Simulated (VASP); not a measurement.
# EuMg2Bi2 (P-3m1) in VASP: single point with PBEsol

Aim: the single point of EuMg2Bi2 with PBEsol.

Everything below comes from runs of VASP 6.6.1. Logs are shortened: lines on timing, memory, paths and dates and some standing lists are left out, and cuts for length are marked.

## (1) The cell of the first run

It takes space group P-3m1 (No. 164, trigonal). The conventional cell has a = 4.772 Å, b = 4.772 Å, c = 7.666 Å, α = 90.00°, β = 90.00°, γ = 120.00°. Eu (site symmetry -3m) has 6 Bi at 3.32 Å and 6 Mg at 3.95 Å within 4.4 Å. Within 3.8 Å of Mg (site symmetry 3m) lie 4 Bi at 2.92 to 2.97 Å and 3 Mg at 3.40 Å. Bi (site symmetry 3m) has 4 Mg at 2.92 to 2.97 Å and 3 Eu at 3.32 Å within 3.8 Å.

## (2) Single point, PBEsol, collinear spin, ferromagnetic start

The input, INCAR:

```
  PREC = Accurate
  ENCUT = 600
  EDIFF = 1E-6
  ISMEAR = 0
  SIGMA = 0.05
  LREAL = False
  LASPH = True
  NELM = 200
  ALGO = Normal
  ISIF = 2
  LWAVE = False
  LCHARG = True
  ISPIN = 2
  MAGMOM = 7.57 0 0 0 0
  LORBIT = 11
  LMAXMIX = 6
  GGA = PS
  LELF = True
  LVHAR = True
  NBANDS = 38
  GGA_COMPAT = False
```

The input, KPOINTS:

```
Automatic mesh
0
Gamma
  9 9 4
```

The input, POSCAR:

```
EuMg2Bi2
1.0
    4.7721708521      0.0000000000      0.0000000000
   -2.3860854260      4.1328211891      0.0000000000
    0.0000000000      0.0000000000      7.6660820162
Eu Mg Bi
1 2 2
Direct
    0.0000000000      0.0000000000      0.0000000000
    0.6666666667      0.3333333333      0.6303316936
    0.3333333333      0.6666666667      0.3696683064
    0.6666666667      0.3333333333      0.2425001340
    0.3333333333      0.6666666667      0.7574998660
```

Potentials or basis: VASP PAW PBE potentials, release 64 (Eu, Mg, Bi_d).

On the command line:

```console
$ cat potpaw_PBE.64/Eu/POTCAR potpaw_PBE.64/Mg/POTCAR potpaw_PBE.64/Bi_d/POTCAR > POTCAR
$ mpirun -np 1 vasp_std > vasp.out
```

OUTCAR:

```text
PREC = Accurate
   ENCUT = 600
   EDIFF = 1E-6
   ISMEAR = 0
   LREAL = False
   LASPH = True
   NELM = 200
   ISIF = 2
   ISPIN = 2
   LORBIT = 11
   GGA = PS

 ion  position               nearest neighbor table
   1  0.000  0.000  0.000-   4 3.32   5 3.32   5 3.32   4 3.32   4 3.32   5 3.32
   2  0.667  0.333  0.630-   5 2.92   5 2.92   5 2.92   4 2.97   3 3.40   3 3.40   3 3.40
   3  0.333  0.667  0.370-   4 2.92   4 2.92   4 2.92   5 2.97   2 3.40   2 3.40   2 3.40
   4  0.667  0.333  0.243-   3 2.92   3 2.92   3 2.92   2 2.97   1 3.32   1 3.32   1 3.32
   5  0.333  0.667  0.757-   2 2.92   2 2.92   2 2.92   3 2.97   1 3.32   1 3.32   1 3.32

  LATTYP: Found a hexagonal cell.
 ALAT       =     4.7721708521
 C/A-ratio  =     1.6064139893

  Lattice vectors:

 A1 = (   4.7721708521,   0.0000000000,   0.0000000000)
 A2 = (  -2.3860854260,   4.1328211891,   0.0000000000)
 A3 = (   0.0000000000,   0.0000000000,   7.6660820162)

Analysis of symmetry for initial positions (statically):
=====================================================================
 Subroutine PRICEL returns:
 Original cell was already a primitive cell.

 Routine SETGRP: Setting up the symmetry group for a
 hexagonal supercell.

 Subroutine GETGRP returns: Found 12 space group operations
 (whereof 12 operations were pure point group operations)
 out of a pool of 24 trial point group operations.

The static configuration has the point symmetry D_3d.

Analysis of symmetry for dynamics (positions and initial velocities):
=====================================================================
 Subroutine PRICEL returns:
 Original cell was already a primitive cell.

 Routine SETGRP: Setting up the symmetry group for a
 hexagonal supercell.

 Subroutine GETGRP returns: Found 12 space group operations
 (whereof 12 operations were pure point group operations)
 out of a pool of 24 trial point group operations.

The dynamic configuration has the point symmetry D_3d.

Analysis of structural, dynamic, and magnetic symmetry:
=====================================================================
 Subroutine PRICEL returns:
 Original cell was already a primitive cell.

 Routine SETGRP: Setting up the symmetry group for a
 hexagonal supercell.

 Subroutine GETGRP returns: Found 12 space group operations
 (whereof 12 operations were pure point group operations)
 out of a pool of 24 trial point group operations.

The overall configuration has the point symmetry D_3d.

 Subroutine INISYM returns: Found 12 space group operations
 (whereof 12 operations are pure point group operations),
 and found     1 'primitive' translations

----------------------------------------------------------------------------------------

                                     Primitive cell

  volume of cell :     151.1945

  direct lattice vectors                    reciprocal lattice vectors
     4.772170852  0.000000000  0.000000000     0.209548239  0.120982732  0.000000000
    -2.386085426  4.132821189  0.000000000     0.000000000  0.241965465  0.000000000
     0.000000000  0.000000000  7.666082016     0.000000000  0.000000000  0.130444730

  length of vectors
     4.772170852  4.772170852  7.666082016     0.241965465  0.241965465  0.130444730

  position of ions in fractional coordinates (direct lattice)
     0.000000000  0.000000000  0.000000000
     0.666666667  0.333333333  0.630331694
     0.333333333  0.666666667  0.369668306
     0.666666667  0.333333333  0.242500134
     0.333333333  0.666666667  0.757499866

  ion indices of the primitive-cell ions
   primitive index   ion index
                 1           1
                 2           2
                 3           3
                 4           4
                 5           5

----------------------------------------------------------------------------------------

 KPOINTS: Automatic mesh

Automatic generation of k-mesh.
 Grid dimensions read from file:
 generate k-points for:    9    9    4

 Generating k-lattice:

  Cartesian coordinates                     Fractional coordinates (reciprocal lattice)
     0.023283138  0.013442526  0.000000000     0.111111111  0.000000000  0.000000000
     0.000000000  0.026885052  0.000000000     0.000000000  0.111111111  0.000000000
     0.000000000  0.000000000  0.032611183     0.000000000  0.000000000  0.250000000

  Length of vectors
     0.026885052  0.026885052  0.032611183

  Shift w.r.t. Gamma in fractional coordinates (k-lattice)
     0.000000000  0.000000000  0.000000000

 Subroutine IBZKPT returns following result:
 ===========================================

 Found     43 irreducible k-points:

 Following reciprocal coordinates:
            Coordinates               Weight
  0.000000  0.000000  0.000000      1.000000
  0.111111  0.000000  0.000000      6.000000
  0.222222 -0.000000  0.000000      6.000000
  0.333333  0.000000  0.000000      6.000000
  0.444444 -0.000000  0.000000      6.000000
  0.111111  0.111111  0.000000      6.000000
[... 16 lines left out ...]
  0.222222  0.111111  0.250000     12.000000
 -0.111111  0.333333  0.250000     12.000000
 [... further k-points ...]
   k-points           NKPTS =     43   k-points in BZ     NKDIM =     43   number of bands    NBANDS=     38
   number of dos      NEDOS =    301   number of ions     NIONS =      5
   total plane-waves  NPLWV = 102400
   dimension x,y,z NGX =    40 NGY =   40 NGZ =   64
   dimension x,y,z NGXF=    80 NGYF=   80 NGZF=  128
   ions per type =               1   2   2
   NGX,Y,Z   is equivalent  to a cutoff of  13.93, 13.93, 13.88 a.u.
   NGXF,Y,Z  is equivalent  to a cutoff of  27.87, 27.87, 27.76 a.u.
 SYSTEM =  unknown system
   PREC   = accura    normal or accurate (medium, high low for compatibility)
   ISTART =      0    job   : 0-new  1-cont  2-samecut
   ICHARG =      2    charge: 1-file 2-atom 10-const
   ISPIN  =      2    spin polarized calculation?
   LNONCOLLINEAR =      F non collinear calculations
   LSORBIT =      F    spin-orbit coupling
   LASPH  =      T    aspherical Exc in radial PAW
   ENCUT  =  600.0 eV  44.10 Ry    6.64 a.u.   9.53  9.53 15.31*2*pi/ulx,y,z
   NELM   =    200;   NELMIN=  2; NELMDL= -5     # of ELM steps
   EDIFF  = 0.1E-05   stopping-criterion for ELM
   LREAL  =      F    real-space projection
   EDIFFG = 0.1E-04   stopping-criterion for IOM
   NSW    =      0    number of steps for IOM
   IBRION =     -1    ionic relax: 0-MD 1-quasi-New 2-CG
   NFREE  =      0    steps in history (QN), initial steepest desc. (CG)
   ISIF   =      2    stress and relaxation
   ISYM   =      2    0-nonsym 1-usesym 2-fastsym
   POTIM  = 0.5000    time-step for ionic-motion
   TEBEG  =    0.0;   TEEND  =   0.0 temperature during run
   PSTRESS=    0.0 pullay stress
   NELECT =      51.0000    total number of electrons
   NUPDOWN=      -1.0000    fix difference up-down
   EMIN   =  10.00;   EMAX   =-10.00  energy-range for DOS
   EFERMI =   0.00;   METHOD = LEGACY
   ISMEAR =     0;   SIGMA  =   0.05  broadening in eV -4-tet -1-fermi 0-gaus
   EFERMI_NEDOS =   21; number of points for ismear=-14 and -15
   IALGO  =     38    algorithm
   IMIX   =      4    mixing-type and parameters
     AMIX     =   0.40;   BMIX     =  1.00
     AMIX_MAG =   1.60;   BMIX_MAG =  1.00
  volume/ion in A,a.u.               =      30.24       204.06
  Fermi-wavevector in a.u.,A,eV,Ry     =   1.139601  2.153534 17.669760  1.298691
  Thomas-Fermi vector in A             =   2.276304
   LORBIT       =     11    0 simple, 1 ext, 2 COOP (PROOUT), +10 PAW based schemes
   GGA     = PS    functional components
   LHFCALC =     F    Hartree Fock is set to
   AEXX    =    0.0000 exact exchange contribution
   IVDW    =     0    specifies the selected vdW correction
   LEPSILON=     F    determine dielectric tensor
   LRPA    =     F    only Hartree local field effects (RPA)
 spin polarized calculation
 Gauss-broadening in eV      SIGMA  =   0.05
  energy-cutoff  :      600.00
  volume of cell :      151.19
 maximum number of plane-waves:      5095
 NGX is ok and might be reduce to    40
   NGX = 19   NGY = 19   NGZ = 31

 number of electron      51.0000008 magnetization       6.9995324

 Free energy of the ion-electron system (eV)
  ---------------------------------------------------
  ext. energy  EPLUGINS =         0.00000000
  ---------------------------------------------------
  free energy    TOTEN  =       -26.69868465 eV

  energy without entropy =      -26.69723078  energy(sigma->0) =      -26.69795772

 E-fermi :   4.6399     XC(G=0):  -9.2266

 val. band max:        4.6291298796   @ k =   0.1111   0.0000   0.0000
 cond. band min:       4.6609395913   @ k =   0.0000   0.0000   0.2500
 fundamental gap:      0.0318097117
 Fermi energy:         4.6398722072

 spin component 1

 k-point     1 :       0.0000    0.0000    0.0000
  band No.  band energies     occupation
      1     -36.9379      1.00000
      2     -17.8663      1.00000
      3     -17.8663      1.00000
      4     -17.8512      1.00000
      5     -17.8512      1.00000
      6     -17.8302      1.00000
[... 29 lines left out ...]
     36       6.8761      0.00000
     37       7.8200      0.00000

 k-point     2 :       0.1111    0.0000    0.0000
  band No.  band energies     occupation
      1     -36.9377      1.00000
      2     -17.8659      1.00000
      3     -17.8649      1.00000
      4     -17.8526      1.00000
      5     -17.8505      1.00000
      6     -17.8294      1.00000
[... 29 lines left out ...]
     36       7.1014      0.00000
     37       7.7867      0.00000
[... 838 lines left out ...]
     36       7.7611      0.00000
     37       8.6260      0.00000

 k-point    24 :      -0.1111    0.3333    0.2500
  band No.  band energies     occupation
      1     -36.9370      1.00000
      2     -17.8657      1.00000
      3     -17.8598      1.00000
      4     -17.8556      1.00000
      5     -17.8479      1.00000
      6     -17.8269      1.00000
[... 29 lines left out ...]
     36       7.9497      0.00000
     37       8.2383      0.00000

 [... further k-points ...]

 spin component 2

 k-point     1 :       0.0000    0.0000    0.0000
  band No.  band energies     occupation
      1     -33.8524      1.00000
      2     -17.8624      1.00000
      3     -17.8624      1.00000
      4     -17.8565      1.00000
      5     -17.8565      1.00000
      6     -17.8347      1.00000
[... 29 lines left out ...]
     36       9.2555      0.00000
     37       9.2588      0.00000

 k-point     2 :       0.1111    0.0000    0.0000
  band No.  band energies     occupation
      1     -33.8522      1.00000
      2     -17.8622      1.00000
      3     -17.8619      1.00000
      4     -17.8569      1.00000
      5     -17.8558      1.00000
      6     -17.8343      1.00000
[... 29 lines left out ...]
     36       9.2135      0.00000
     37       9.2532      0.00000
[... 838 lines left out ...]
     36       9.2067      0.00000
     37       9.2862      0.00000

 k-point    24 :      -0.1111    0.3333    0.2500
  band No.  band energies     occupation
      1     -33.8511      1.00000
      2     -17.8625      1.00000
      3     -17.8597      1.00000
      4     -17.8571      1.00000
      5     -17.8530      1.00000
      6     -17.8325      1.00000
[... 29 lines left out ...]
     36       9.2237      0.00000
     37       9.2393      0.00000

 [... further k-points ...]

 [bands above 37 left out]

------------------------ aborting loop because EDIFF is reached ----------------------------------------

  FORCE on cell =-STRESS in cart. coord.  units (eV):
  Direction    XX          YY          ZZ          XY          YZ          ZX
  --------------------------------------------------------------------------------------
  -------------------------------------------------------------------------------------
  Total       -0.1292229     -0.1292229     -0.1536078     -0.0000000      0.0000000      0.0000000
  in kB       -1.3693481     -1.3693481     -1.6277502     -0.0000000      0.0000000      0.0000000
  external PRESSURE =      -1.4554821 kB  Pullay stress =       0.0000000 kB

 VOLUME and BASIS-vectors are now :
 -----------------------------------------------------------------------------
  energy-cutoff  :      600.00
  volume of cell :      151.19
      direct lattice vectors                 reciprocal lattice vectors
     4.772170852  0.000000000  0.000000000     0.209548239  0.120982732  0.000000000
    -2.386085426  4.132821189  0.000000000     0.000000000  0.241965465  0.000000000
     0.000000000  0.000000000  7.666082016     0.000000000  0.000000000  0.130444730

 POSITION                                       TOTAL-FORCE (eV/Angst)
 -----------------------------------------------------------------------------------
      0.00000      0.00000      0.00000        -0.000000      0.000000      0.000000
      2.38609      1.37761      4.83217        -0.000000      0.000000      0.005998
     -0.00000      2.75521      2.83391        -0.000000      0.000000     -0.005998
      2.38609      1.37761      1.85903         0.000000     -0.000000     -0.000847
     -0.00000      2.75521      5.80706         0.000000      0.000000      0.000847
 -----------------------------------------------------------------------------------
    total drift:                                0.000000     -0.000000      0.000000

  FREE ENERGIE OF THE ION-ELECTRON SYSTEM (eV)
  ---------------------------------------------------
  free  energy   TOTEN  =       -26.6986846532 eV

  energy  without entropy=      -26.6972307781  energy(sigma->0) =      -26.69795772

 total charge

# of ion       s       p       d       f       tot
--------------------------------------------------
    1        2.031   5.716   0.298   6.697  14.742
    2        0.181   0.126   0.019   0.000   0.325
    3        0.181   0.126   0.019   0.000   0.325
    4        1.427   1.736   9.880   0.000  13.043
    5        1.427   1.736   9.880   0.000  13.043
--------------------------------------------------
tot          5.247   9.440  20.096   6.697  41.479

 magnetization (x)

# of ion       s       p       d       f       tot
--------------------------------------------------
    1       -0.009  -0.100   0.072   6.675   6.639
    2        0.000  -0.001   0.000   0.000  -0.001
    3        0.000  -0.001   0.000   0.000  -0.001
    4       -0.003  -0.028   0.004   0.000  -0.027
    5       -0.003  -0.028   0.004   0.000  -0.027
--------------------------------------------------
tot         -0.013  -0.160   0.080   6.675   6.583
```

It took 17 min on 1 thread of Intel Xeon Platinum 8259CL at 2.50GHz (Skylake/Cascade Lake), shared host; peak memory 0.75 GiB.

What came out:

| Item | Value |
| --- | --- |
| Free energy | -26.6987 eV |
| Pressure | -0.1 GPa |
| Largest force | 0.006 eV/Å |
| Band gap on the k mesh | zero (filled and empty bands overlap) |
| Net moment | 7.00 μB per cell |
| Site moments | Eu +6.64; Mg -0.00; Bi -0.03 μB |
| Valence electrons inside the program's atomic spheres | Eu 14.74; Mg 0.33; Bi 13.04 |

Forces on the atoms (eV/Å):
```
Eu   0.000  0.000  0.000
Mg   0.000  0.000  0.006
Mg   0.000  0.000 -0.006
Bi   0.000  0.000 -0.001
Bi   0.000  0.000  0.001
```

Caveat: the PAW data sets were made with another functional, which shifts forces and pressure a little; spin-orbit coupling is left out, which moves the levels of the heavy elements; semilocal functionals describe open f shells poorly, which spoils levels, moments and volumes. The state reached can hang on the start; a lower one may exist.

The gap in the log of VASP goes by the Fermi energy; the results here count the filled bands.